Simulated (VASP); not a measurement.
# BaMg2Sb2 (P-3m1) in VASP: further runs, part 2 of 2

VASP 6.6.1. The steps go on from the part before.

## Step 3: Single point, r2SCAN (31.58 Å³/atom)

This run uses another cell than the first one, of 31.58 Å³/atom.

POSCAR

```
BaMg2Sb2
1.0
    4.7433926283      0.0000000000      0.0000000000
   -2.3716963142      4.1078985163      0.0000000000
    0.0000000000      0.0000000000      8.1043429317
Ba Mg Sb
1 2 2
Direct
    0.0000000000      0.0000000000      0.0000000000
    0.3333333333      0.6666666667      0.6234597561
    0.6666666667      0.3333333333      0.3765402439
    0.3333333333      0.6666666667      0.2683034613
    0.6666666667      0.3333333333      0.7316965387
```

INCAR.step1

```
  ALGO = Normal
  EDIFF = 1E-5
  ENCUT = 920
  GGA = PE
  GGA_COMPAT = False
  ISMEAR = 0
  LASPH = True
  LCHARG = False
  LREAL = False
  LWAVE = True
  NBANDS = 38
  NELM = 120
  PREC = Accurate
  SIGMA = 0.02
```

INCAR.step2

```
  ALGO = Normal
  EDIFF = 1E-6
  ENCUT = 920
  GGA_COMPAT = False
  ISIF = 2
  ISMEAR = 0
  ISTART = 1
  LASPH = True
  LCHARG = False
  LMIXTAU = True
  LREAL = False
  LWAVE = False
  METAGGA = R2SCAN
  NBANDS = 38
  NELM = 120
  PREC = Accurate
  SIGMA = 0.02
```

KPOINTS

```
k-points
0
Gamma
  6 6 4
```

Potentials or basis: VASP PAW PBE potentials, release 64 (Ba_sv, Mg_sv, Sb_d_GW).

On the command line:

```
$ cat potpaw_PBE.64/Ba_sv/POTCAR potpaw_PBE.64/Mg_sv/POTCAR potpaw_PBE.64/Sb_d_GW/POTCAR > POTCAR
$ cp INCAR.step1 INCAR
$ mpirun -np 1 vasp_std > vasp.out
$ cp INCAR.step2 INCAR
$ mpirun -np 1 vasp_std > vasp.out
```

OUTCAR:

```text
EDIFF = 1E-6
   ENCUT = 920
   ISIF = 2
   ISMEAR = 0
   ISTART = 1
   LASPH = True
   LREAL = False
   METAGGA = R2SCAN
   NELM = 120
   PREC = Accurate

 ion  position               nearest neighbor table
   1  0.000  0.000  0.000-   4 3.50   5 3.50   5 3.50   4 3.50   5 3.50   4 3.50
   2  0.333  0.667  0.623-
   3  0.667  0.333  0.377-
   4  0.333  0.667  0.268-   1 3.50   1 3.50   1 3.50
   5  0.667  0.333  0.732-   1 3.50   1 3.50   1 3.50

  LATTYP: Found a hexagonal cell.
 ALAT       =     4.7433926283
 C/A-ratio  =     1.7085541018

  Lattice vectors:

 A1 = (   4.7433926283,   0.0000000000,   0.0000000000)
 A2 = (  -2.3716963142,   4.1078985163,   0.0000000000)
 A3 = (   0.0000000000,   0.0000000000,   8.1043429317)

Analysis of symmetry for initial positions (statically):
=====================================================================
 Subroutine PRICEL returns:
 Original cell was already a primitive cell.
[... 172 lines left out ...]
  free energy    TOTEN  =       -90.99844314 eV

  energy without entropy =      -90.99844314  energy(sigma->0) =      -90.99844314

 E-fermi :   2.8730     XC(G=0):  -9.3307

 val. band max:        2.5644310004   @ k =   0.0000   0.0000   0.0000
 cond. band min:       3.6973437072   @ k =   0.5000   0.0000   0.0000
 fundamental gap:      1.1329127068
 Fermi energy:         2.8729672378

 k-point     1 :       0.0000    0.0000    0.0000
  band No.  band energies     occupation
      1     -76.1896      2.00000
      2     -76.1889      2.00000
      3     -41.3007      2.00000
      4     -41.2970      2.00000
      5     -41.2968      2.00000
      6     -41.2968      2.00000
[... 973 lines left out ...]
     37       8.3666      0.00000
     38       8.3666      0.00000

------------------------ aborting loop because EDIFF is reached ----------------------------------------

  FORCE on cell =-STRESS in cart. coord.  units (eV):
  Direction    XX          YY          ZZ          XY          YZ          ZX
  --------------------------------------------------------------------------------------
  -------------------------------------------------------------------------------------
  Total        1.4870155      1.4870155      1.4861204     -0.0000000      0.0000000      0.0000000
  in kB       15.0868817     15.0868817     15.0778005     -0.0000000      0.0000000      0.0000000
  external PRESSURE =      15.0838547 kB  Pullay stress =       0.0000000 kB

 VOLUME and BASIS-vectors are now :
 -----------------------------------------------------------------------------
  energy-cutoff  :      920.00
  volume of cell :      157.92
      direct lattice vectors                 reciprocal lattice vectors
     4.743392628  0.000000000  0.000000000     0.210819571  0.121716736  0.000000000
    -2.371696314  4.107898516  0.000000000     0.000000000  0.243433472  0.000000000
     0.000000000  0.000000000  8.104342932     0.000000000  0.000000000  0.123390632

 POSITION                                       TOTAL-FORCE (eV/Angst)
 -----------------------------------------------------------------------------------
      0.00000      0.00000      0.00000         0.000000      0.000000      0.000000
     -0.00000      2.73860      5.05273         0.000000      0.000000     -0.008488
      2.37170      1.36930      3.05161        -0.000000     -0.000000      0.008488
     -0.00000      2.73860      2.17442         0.000000      0.000000      0.035380
      2.37170      1.36930      5.92992         0.000000      0.000000     -0.035380
 -----------------------------------------------------------------------------------
    total drift:                               -0.000000      0.000000     -0.000000

  FREE ENERGIE OF THE ION-ELECTRON SYSTEM (eV)
  ---------------------------------------------------
  free  energy   TOTEN  =       -90.9984431400 eV

  energy  without entropy=      -90.9984431400  energy(sigma->0) =      -90.99844314
```

OSZICAR.step1:

```text
N       E                     dE             d eps       ncg     rms          rms(c)
DAV:   1     0.860504904045E+03    0.86050E+03   -0.34452E+04  2850   0.171E+04
DAV:   2     0.138218124208E+03   -0.72229E+03   -0.69935E+03  3384   0.296E+03
DAV:   3     0.642919134407E+01   -0.13179E+03   -0.12961E+03  3628   0.464E+02
DAV:   4    -0.111680165860E+02   -0.17597E+02   -0.17447E+02  3528   0.950E+01
DAV:   5    -0.168694358417E+02   -0.57014E+01   -0.56745E+01  3032   0.255E+01    0.938E+00
DAV:   6    -0.171179625104E+02   -0.24853E+00   -0.98436E+00  3504   0.175E+01    0.309E+00
DAV:   7    -0.170861312329E+02    0.31831E-01   -0.82435E-01  2928   0.800E+00    0.112E+00
DAV:   8    -0.170922936316E+02   -0.61624E-02   -0.11414E-01  3520   0.666E+00    0.379E-01
DAV:   9    -0.170941733769E+02   -0.18797E-02   -0.50237E-03  3040   0.762E-01    0.161E-01
DAV:  10    -0.170947528508E+02   -0.57947E-03   -0.11671E-03  3160   0.566E-01    0.333E-02
DAV:  11    -0.170948063505E+02   -0.53500E-04   -0.11026E-04  2548   0.153E-01    0.116E-02
DAV:  12    -0.170948230967E+02   -0.16746E-04   -0.48574E-05  2180   0.671E-02    0.439E-03
DAV:  13    -0.170948239425E+02   -0.84578E-06   -0.20826E-06  1496   0.443E-02
   1 F= -.17094824E+02 E0= -.17094824E+02  d E =-.172545-103
```

It took 15 min on 1 thread of Intel Xeon 6975P-C (Granite Rapids), shared host; peak memory 0.74 GiB.

Results:

* Free energy: -90.9984 eV
* Pressure: 1.5 GPa
* Largest force: 0.035 eV/Å
* Band gap on the k mesh: 1.13 eV (least direct gap 1.91 eV)

Forces on the atoms (eV/Å):
```
Ba   0.000  0.000  0.000
Mg   0.000  0.000 -0.008
Mg   0.000  0.000  0.008
Sb   0.000  0.000  0.035
Sb   0.000  0.000 -0.035
```

Caveat: the PAW data sets were made with another functional, which shifts forces and pressure a little; spin-orbit coupling is left out, which moves the levels of the heavy elements. A k mesh can miss the band edges.

## Step 4: Single point, r2SCAN (33.54 Å³/atom)

This run uses another cell than the first one, of 33.54 Å³/atom.

POSCAR

```
BaMg2Sb2
1.0
    4.8369825434      0.0000000000      0.0000000000
   -2.4184912717      4.1889497602      0.0000000000
    0.0000000000      0.0000000000      8.2758461559
Ba Mg Sb
1 2 2
Direct
    0.0000000000      0.0000000000      0.0000000000
    0.3333333333      0.6666666667      0.6230093728
    0.6666666667      0.3333333333      0.3769906272
    0.3333333333      0.6666666667      0.2703554138
    0.6666666667      0.3333333333      0.7296445862
```

INCAR.step1

```
PREC = Accurate
ENCUT = 920
ISMEAR = 0
SIGMA = 0.02
LREAL = F
LASPH = T
NELM = 120
NBANDS = 38
GGA = PE
ALGO = Normal
EDIFF = 1E-5
LWAVE = T
LCHARG = F
GGA_COMPAT = F
```

INCAR.step2

```
PREC = Accurate
ENCUT = 920
EDIFF = 1E-6
ISMEAR = 0
SIGMA = 0.02
LREAL = F
LASPH = T
NELM = 120
ALGO = Normal
ISIF = 2
LWAVE = F
LCHARG = T
METAGGA = R2SCAN
LMIXTAU = T
LELF = T
LVHAR = T
NBANDS = 38
ISTART = 1
GGA_COMPAT = F
```

KPOINTS

```
regular mesh
0
Gamma
  6 6 4
```

Potentials or basis: VASP PAW PBE potentials, release 64 (Ba_sv, Mg_sv, Sb_d_GW).

On the command line:

```
$ cat potpaw_PBE.64/Ba_sv/POTCAR potpaw_PBE.64/Mg_sv/POTCAR potpaw_PBE.64/Sb_d_GW/POTCAR > POTCAR
$ cp INCAR.step1 INCAR
$ mpirun -np 1 vasp_std > vasp.out
$ cp INCAR.step2 INCAR
$ mpirun -np 1 vasp_std > vasp.out
```

OUTCAR:

```text
PREC = Accurate
   ENCUT = 920
   EDIFF = 1E-6
   ISMEAR = 0
   LREAL = F
   LASPH = T
   NELM = 120
   ISIF = 2
   METAGGA = R2SCAN
   ISTART = 1

 ion  position               nearest neighbor table
   1  0.000  0.000  0.000-   4 3.58   5 3.58   4 3.58   5 3.58   5 3.58   4 3.58
   2  0.333  0.667  0.623-
   3  0.667  0.333  0.377-
   4  0.333  0.667  0.270-   1 3.58   1 3.58   1 3.58
[... 1185 lines left out ...]
  Direction    XX          YY          ZZ          XY          YZ          ZX
  --------------------------------------------------------------------------------------
  -------------------------------------------------------------------------------------
  Total       -0.9590863     -0.9590863     -0.9312652     -0.0000000      0.0000000      0.0000000
  in kB       -9.1638124     -9.1638124     -8.8979890     -0.0000000      0.0000000      0.0000000
  external PRESSURE =      -9.0752046 kB  Pullay stress =       0.0000000 kB

 VOLUME and BASIS-vectors are now :
 -----------------------------------------------------------------------------
  energy-cutoff  :      920.00
  volume of cell :      167.68
      direct lattice vectors                 reciprocal lattice vectors
     4.836982543  0.000000000  0.000000000     0.206740461  0.119361661  0.000000000
    -2.418491272  4.188949760  0.000000000     0.000000000  0.238723321  0.000000000
     0.000000000  0.000000000  8.275846156     0.000000000  0.000000000  0.120833566

 POSITION                                       TOTAL-FORCE (eV/Angst)
 -----------------------------------------------------------------------------------
      0.00000      0.00000      0.00000         0.000000      0.000000      0.000000
     -0.00000      2.79263      5.15593        -0.000000      0.000000     -0.045562
      2.41849      1.39632      3.11992         0.000000     -0.000000      0.045562
     -0.00000      2.79263      2.23742         0.000000     -0.000000      0.025150
      2.41849      1.39632      6.03843        -0.000000      0.000000     -0.025150
 -----------------------------------------------------------------------------------
    total drift:                               -0.000000      0.000000      0.000000

  FREE ENERGIE OF THE ION-ELECTRON SYSTEM (eV)
  ---------------------------------------------------
  free  energy   TOTEN  =       -91.0175517868 eV

  energy  without entropy=      -91.0175517868  energy(sigma->0) =      -91.01755179
```

OSZICAR.step1:

```text
N       E                     dE             d eps       ncg     rms          rms(c)
DAV:   1     0.858049267800E+03    0.85805E+03   -0.34292E+04  2886   0.169E+04
DAV:   2     0.142196807088E+03   -0.71585E+03   -0.69236E+03  3368   0.302E+03
DAV:   3     0.690741747270E+01   -0.13529E+03   -0.13271E+03  3634   0.473E+02
DAV:   4    -0.110399317035E+02   -0.17947E+02   -0.17789E+02  3516   0.966E+01
DAV:   5    -0.168427064733E+02   -0.58028E+01   -0.57746E+01  3024   0.255E+01    0.941E+00
DAV:   6    -0.171104325656E+02   -0.26773E+00   -0.10070E+01  3488   0.180E+01    0.309E+00
DAV:   7    -0.171199983541E+02   -0.95658E-02   -0.11715E+00  3032   0.858E+00    0.100E+00
DAV:   8    -0.171285992097E+02   -0.86009E-02   -0.12295E-01  3408   0.686E+00    0.354E-01
DAV:   9    -0.171305727079E+02   -0.19735E-02   -0.62434E-03  2760   0.106E+00    0.110E-01
DAV:  10    -0.171310406773E+02   -0.46797E-03   -0.95052E-04  3168   0.465E-01    0.329E-02
DAV:  11    -0.171310929129E+02   -0.52236E-04   -0.13104E-04  2512   0.106E-01    0.107E-02
DAV:  12    -0.171311023180E+02   -0.94051E-05   -0.32104E-05  2128   0.522E-02
   1 F= -.17131102E+02 E0= -.17131102E+02  d E =-.656052E-18
```

Run time: 23 min. Hardware: 1 thread of Intel Xeon Platinum 8488C (Sapphire Rapids), shared host; peak memory 0.73 GiB.

What came out:

* Free energy: -91.0176 eV
* Pressure: -0.9 GPa
* Largest force: 0.046 eV/Å
* Band gap on the k mesh: 1.18 eV (least direct gap 1.90 eV)

Forces in eV/Å, atoms in the order of the input:
```
Ba   0.000  0.000  0.000
Mg   0.000  0.000 -0.046
Mg   0.000  0.000  0.046
Sb   0.000  0.000  0.025
Sb   0.000  0.000 -0.025
```

Caveat: the PAW data sets were made with another functional, which shifts forces and pressure a little; spin-orbit coupling is left out, which moves the levels of the heavy elements. A k mesh can miss the band edges.

## Step 5: The runs side by side

| cell | gap on the mesh (eV) | pressure (GPa) | largest force (eV/Å) |
| --- | --- | --- | --- |
| a = 4.646, b = 4.646, c = 7.924 Å, angles 90.0, 90.0, 120.0°, 5 atoms, atomic positions A | 1.07 | 4.9 | 0.04 |
| a = 4.743, b = 4.743, c = 8.104 Å, angles 90.0, 90.0, 120.0°, 5 atoms, atomic positions B | 1.13 | 1.5 | 0.04 |
| a = 4.837, b = 4.837, c = 8.276 Å, angles 90.0, 90.0, 120.0°, 5 atoms, atomic positions C | 1.18 | -0.9 | 0.05 |

Alike in all rows: task single point; level r2SCAN; potentials or basis VASP PAW PBE potentials, release 64 (Ba_sv, Mg_sv, Sb_d_GW); no spin polarisation; k mesh 6 × 6 × 4; cutoff (eV) 920; smearing gaussian 0.02 eV.

Caveats: the PAW data sets were made with another functional, which shifts forces and pressure a little; spin-orbit coupling is left out, which moves the levels of the heavy elements; the cell stands under pressure (at least some runs).

Total energies depend on the potentials used, so only differences within one code and one set of settings carry meaning.
